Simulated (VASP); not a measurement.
# CdSn15S32 (a cell with a defect) in VASP: single point with PBE

Aim: the single point of CdSn15S32 (a cell with a defect) with PBE.

Everything below comes from runs of VASP 6.6.1. Logs are shortened: lines on timing, memory, paths and dates and some standing lists are left out, and cuts for length are marked.

**1. The cell of the first run**

The cell holds a defect, 48 atoms: a = 11.942 Å, b = 11.942 Å, c = 11.942 Å, α = 103.34°, β = 110.26°, γ = 115.03°.

**2. Single point, PBE**

INCAR reads:

```
PREC = Accurate
ENCUT = 400
EDIFF = 1E-6
ISMEAR = 0
SIGMA = 0.01
LREAL = Auto
LASPH = True
NELM = 120
ALGO = Normal
ISIF = 2
LWAVE = False
LCHARG = True
GGA = PE
LVHAR = True
NBANDS = 237
GGA_COMPAT = False
KPAR = 2
NCORE = 2
```

KPOINTS reads:

```
Automatic mesh
0
Gamma
  2 2 2
  0.5 0.5 0.5
```

POSCAR reads:

```
CdSn15S32
1.0
   -9.2578122841     -3.2070002486     -6.8276762003
   -1.8515624568      9.6210007457      6.8276762003
    9.2578122841      3.2070002486     -6.8276762003
Cd Sn S
1 15 32
Direct
    0.7500000000      0.1250000000      0.3750000000
    0.5003105424      0.5004045806      0.0004020039
    0.7500000000      0.8759171424      0.1259171424
    0.5010287527      0.0001038356      0.5006269874
   -0.0003105424      0.0000914615      0.0000940382
    0.7500000000      0.3740828576      0.6240828576
    0.2500000000      0.3746918947      0.1246918947
    0.5010287527      0.7504017653      0.2509249171
    0.5003105424      0.2499085385      0.7499059618
   -0.0010287527      0.2498961644      0.2493730126
    0.7500000000      0.6250000000      0.8750000000
    0.2500000000      0.6250000000      0.3750000000
    0.2500000000      0.1250000000      0.8750000000
   -0.0010287527      0.4995982347      0.4990750829
    0.2500000000      0.8753081053      0.6253081053
   -0.0003105424      0.7495954194      0.7495979961
    0.7267131051      0.3405323613      0.3951544419
    0.4744931589      0.7070210476      0.0159974343
    0.7267131051      0.0815586632      0.1361807438
    0.4744931589      0.2084957246      0.5174721113
    0.9753912764      0.2084683440      0.0155356818
    0.7243828630      0.5833603642      0.6415235762
    0.2255512025      0.5832406856      0.1417777542
    0.4698754049      0.9527168156      0.2671585893
    0.4751830712      0.4582065290      0.7669765421
    0.9755255397      0.4598229023      0.2657026374
    0.7243828630      0.8328592868      0.8910224988
    0.2255512025      0.8337734483      0.3923105169
    0.2251197843      0.3331014747      0.8913528221
    0.9753912764      0.7098555946      0.5169229323
    0.2251197843      0.0837669622      0.6420183096
    0.9749739671      0.9581852869      0.7667886802
    0.2748802157      0.1662330378      0.1079816904
    0.0255068411      0.5429789524      0.7340025657
    0.2748802157      0.9168985253      0.8586471779
    0.0255068411      0.0415042754      0.2325278887
    0.5246087236      0.0415316560      0.7344643182
    0.2744487975      0.4162265517      0.3576894831
    0.7756171370      0.4171407132      0.8589775012
    0.0248169288      0.7917934710      0.9830234579
    0.0301245951      0.2972831844      0.4828414107
    0.5250260329      0.2918147131      0.9832113198
    0.2744487975      0.6667593144      0.6082222458
    0.7756171370      0.6666396358      0.1084764238
    0.7732868949      0.1684413368      0.6138192562
    0.5246087236      0.5401444054      0.2330770677
    0.7732868949      0.9094676387      0.3548455581
    0.5244744603      0.7901770977      0.4842973626
```

Potentials or basis: VASP PAW PBE potentials, release 64 (Cd, Sn_d, S).

The run is started by

```bash
cat potpaw_PBE.64/Cd/POTCAR potpaw_PBE.64/Sn_d/POTCAR potpaw_PBE.64/S/POTCAR > POTCAR
mpirun -np 4 vasp_std > vasp.out
```

OUTCAR:

```text
PREC = Accurate
   ENCUT = 400
   EDIFF = 1E-6
   ISMEAR = 0
   LREAL = Auto
   LASPH = True
   NELM = 120
   ISIF = 2
   GGA = PE

 ion  position               nearest neighbor table
   1  0.750  0.125  0.375-  24 2.66  41 2.66  17 2.67  47 2.67  45 2.67  19 2.67   3 3.69   6 3.69
                             8 3.70  14 3.70  10 3.70   4 3.70
   2  0.500  0.500  0.000-  18 2.59  46 2.60  25 2.60  42 2.60  29 2.60  44 2.60   7 3.70   8 3.70
                            11 3.70   3 3.71  13 3.71   9 3.71
   3  0.750  0.876  0.126-  19 2.57  47 2.57  18 2.61  36 2.61  44 2.61  27 2.61   1 3.69  10 3.69
                             8 3.69   2 3.71   5 3.71  11 3.72
   4  0.501  0.000  0.501-  24 2.57  45 2.57  28 2.60  48 2.61  20 2.61  37 2.61   6 3.69   8 3.70
                             1 3.70   9 3.70  12 3.70  15 3.71
   5  1.000  0.000  0.000-  36 2.59  21 2.60  40 2.60  32 2.60  33 2.60  27 2.60   7 3.70  10 3.70
                            11 3.70   3 3.71  13 3.71  16 3.71
   6  0.750  0.374  0.624-  45 2.57  17 2.57  34 2.61  20 2.61  22 2.61  39 2.61   1 3.69   4 3.69
                            14 3.69  16 3.71   9 3.71  11 3.72
   7  0.250  0.375  0.125-  46 2.59  21 2.59  23 2.60  38 2.60  33 2.60  29 2.60  13 3.70   5 3.70
                             2 3.70  12 3.71   8 3.71  10 3.71
   8  0.501  0.750  0.251-  24 2.57  47 2.57  23 2.60  48 2.61  18 2.61  46 2.61   3 3.69   4 3.70
                             1 3.70   2 3.70  12 3.70   7 3.71
   9  0.500  0.250  0.750-  20 2.59  37 2.60  25 2.60  42 2.60  31 2.60  39 2.60  15 3.70   4 3.70
[... 45 lines left out ...]
  47  0.773  0.909  0.355-   3 2.57   8 2.57   1 2.67
  48  0.524  0.790  0.484-  12 2.59   4 2.61   8 2.61

  LATTYP: Found a body centered orthorhombic cell.
 ALAT       =    12.8280009943
 B/A-ratio  =     1.0644957392
 C/A-ratio  =     1.1547005384

  Lattice vectors:

 A1 = (   1.8515624568,  -9.6210007457,  -6.8276762003)
 A2 = (  -9.2578122841,  -3.2070002486,   6.8276762003)
 A3 = (  -1.8515624568,   9.6210007457,  -6.8276762003)

Analysis of symmetry for initial positions (statically):
=====================================================================
 Subroutine PRICEL returns:
 Original cell was already a primitive cell.

 Routine SETGRP: Setting up the symmetry group for a
 body centered orthorhombic supercell.

 Subroutine GETGRP returns: Found  4 space group operations
 (whereof  1 operations were pure point group operations)
 out of a pool of  8 trial point group operations.

The static configuration has the point symmetry C_1 .
 The point group associated with its full space group is C_2h.

Analysis of symmetry for dynamics (positions and initial velocities):
=====================================================================
 Subroutine PRICEL returns:
 Original cell was already a primitive cell.

 Routine SETGRP: Setting up the symmetry group for a
 body centered orthorhombic supercell.
[... 191 lines left out ...]
   EFERMI =   0.00;   METHOD = LEGACY
   ISMEAR =     0;   SIGMA  =   0.01  broadening in eV -4-tet -1-fermi 0-gaus
   EFERMI_NEDOS =   21; number of points for ismear=-14 and -15
   IALGO  =     38    algorithm
   IMIX   =      4    mixing-type and parameters
     AMIX     =   0.40;   BMIX     =  1.00
     AMIX_MAG =   1.60;   BMIX_MAG =  1.00
  volume/ion in A,a.u.               =      27.03       182.40
  Fermi-wavevector in a.u.,A,eV,Ry     =   1.118720  2.114075 17.028170  1.251535
  Thomas-Fermi vector in A             =   2.255354
   LORBIT       =      0    0 simple, 1 ext, 2 COOP (PROOUT), +10 PAW based schemes
   GGA     = PE    functional components
   LHFCALC =     F    Hartree Fock is set to
   AEXX    =    0.0000 exact exchange contribution
   IVDW    =     0    specifies the selected vdW correction
   LEPSILON=     F    determine dielectric tensor
   LRPA    =     F    only Hartree local field effects (RPA)
 non-spin polarized calculation
 Gauss-broadening in eV      SIGMA  =   0.01
  energy-cutoff  :      400.00
  volume of cell :     1297.36
 maximum number of plane-waves:     23608
 NGX is ok and might be reduce to    80
   NGX = 39   NGY = 39   NGZ = 39

 number of electron     414.0000041 magnetization

 Free energy of the ion-electron system (eV)
  ---------------------------------------------------
  ext. energy  EPLUGINS =         0.00000000
  ---------------------------------------------------
  free energy    TOTEN  =      -206.23643696 eV

  energy without entropy =     -206.23340355  energy(sigma->0) =     -206.23492025

 E-fermi :   2.7270     XC(G=0):  -8.5766

 val. band max:        2.7266121430   @ k =  -0.2500   0.2500   0.2500
 cond. band min:       2.7278728945   @ k =   0.2500   0.2500   0.2500
 fundamental gap:      0.0012607515
 Fermi energy:         2.7270172284

 k-point     1 :       0.2500    0.2500    0.2500
  band No.  band energies     occupation
      1     -18.3062      2.00000
      2     -18.3045      2.00000
      3     -18.2880      2.00000
      4     -18.2863      2.00000
      5     -18.2819      2.00000
      6     -18.2788      2.00000
[... 877 lines left out ...]
    218       5.1248      0.00000
    219       5.1411      0.00000
 [bands above 219 left out]

------------------------ aborting loop because EDIFF is reached ----------------------------------------

  FORCE on cell =-STRESS in cart. coord.  units (eV):
  Direction    XX          YY          ZZ          XY          YZ          ZX
  --------------------------------------------------------------------------------------
  -------------------------------------------------------------------------------------
  Total       -0.8764203     -1.4514491     -0.2403817     -0.4979896     -0.0051106      0.0088520
  in kB       -1.0823376     -1.7924710     -0.2968600     -0.6149936     -0.0063114      0.0109317
  external PRESSURE =      -1.0572229 kB  Pullay stress =       0.0000000 kB

 VOLUME and BASIS-vectors are now :
 -----------------------------------------------------------------------------
  energy-cutoff  :      400.00
  volume of cell :     1297.36
      direct lattice vectors                 reciprocal lattice vectors
    -9.257812284 -3.207000249 -6.827676200    -0.067510550  0.038977234 -0.073231358
    -1.851562457  9.621000746  6.827676200    -0.033755275  0.097443086  0.000000000
     9.257812284  3.207000249 -6.827676200     0.033755275  0.058465851 -0.073231358

 POSITION                                       TOTAL-FORCE (eV/Angst)
 -----------------------------------------------------------------------------------
     -3.70312     -0.00000     -6.82768        -0.000000     -0.000000      0.000000
     -5.55459      3.21119     -0.00210         0.000544      0.002328      0.008692
     -7.39946      6.42577      0.00000        -0.002481     -0.004298      0.000000
     -0.00391     -0.00029     -6.83827        -0.003380     -0.000729     -0.006224
     -9.25424     -3.20482     -6.82557         0.001744      0.001635     -0.008692
     -1.85836      3.19524     -6.82768         0.002481      0.004298      0.000000
[... 40 lines left out ...]
     -5.55779      7.40805     -1.49297         0.001293     -0.022140     -0.010228
     -1.83501      7.47345     -1.49249        -0.000212      0.000122      0.002505
 -----------------------------------------------------------------------------------
    total drift:                               -0.000000     -0.000000     -0.000000

  FREE ENERGIE OF THE ION-ELECTRON SYSTEM (eV)
  ---------------------------------------------------
  free  energy   TOTEN  =      -206.2364369558 eV

  energy  without entropy=     -206.2334035454  energy(sigma->0) =     -206.23492025
```

Run time: 7.7 min. Hardware: 4 MPI ranks of Intel Xeon Platinum 8259CL at 2.50GHz (Skylake/Cascade Lake), shared host; peak memory 0.74 GiB.

What came out:

| Item | Value |
| --- | --- |
| Free energy | -206.2364 eV |
| Pressure | -0.1 GPa |
| Largest force | 0.031 eV/Å |
| Band gap on the k mesh | zero (band 207 reaches 2.74 eV, above the bottom of band 208 at 2.73 eV) |

Forces on the atoms (eV/Å):
```
Cd   0.000  0.000  0.000
Sn   0.001  0.002  0.009
Sn  -0.002 -0.004  0.000
Sn  -0.003 -0.001 -0.006
Sn   0.002  0.002 -0.009
Sn   0.002  0.004  0.000
Sn   0.000  0.000  0.000
Sn  -0.001  0.003 -0.006
Sn  -0.002 -0.002  0.009
Sn   0.003  0.001  0.006
Sn   0.000  0.000  0.000
Sn   0.000  0.000  0.000
Sn   0.000  0.000  0.000
Sn   0.001 -0.003  0.006
Sn   0.000  0.000  0.000
Sn  -0.001 -0.002 -0.009
S   -0.001  0.022  0.010
S   -0.001 -0.004 -0.003
S   -0.020 -0.010  0.010
S    0.003  0.003 -0.003
S    0.000  0.003 -0.004
S    0.003 -0.001 -0.003
S   -0.001 -0.001 -0.004
S    0.023 -0.013  0.016
S   -0.001  0.000 -0.006
S    0.000  0.000 -0.003
S    0.002 -0.003 -0.003
S    0.001  0.001 -0.004
S    0.001  0.002 -0.004
S   -0.002 -0.002 -0.004
S   -0.001 -0.002 -0.004
S    0.000  0.000  0.000
S    0.001  0.002  0.004
S    0.001  0.004  0.003
S   -0.001 -0.002  0.004
S   -0.003 -0.003  0.003
S    0.000 -0.003  0.004
S   -0.001 -0.001  0.004
S   -0.002  0.003  0.003
S    0.001  0.000  0.006
S   -0.023  0.013 -0.016
S    0.000  0.000  0.000
S    0.001  0.001  0.004
S   -0.003  0.001  0.003
S    0.020  0.010 -0.010
S    0.002  0.002  0.004
S    0.001 -0.022 -0.010
S    0.000  0.000  0.003
```

Caveat: spin-orbit coupling is left out, which moves the levels of the heavy elements.
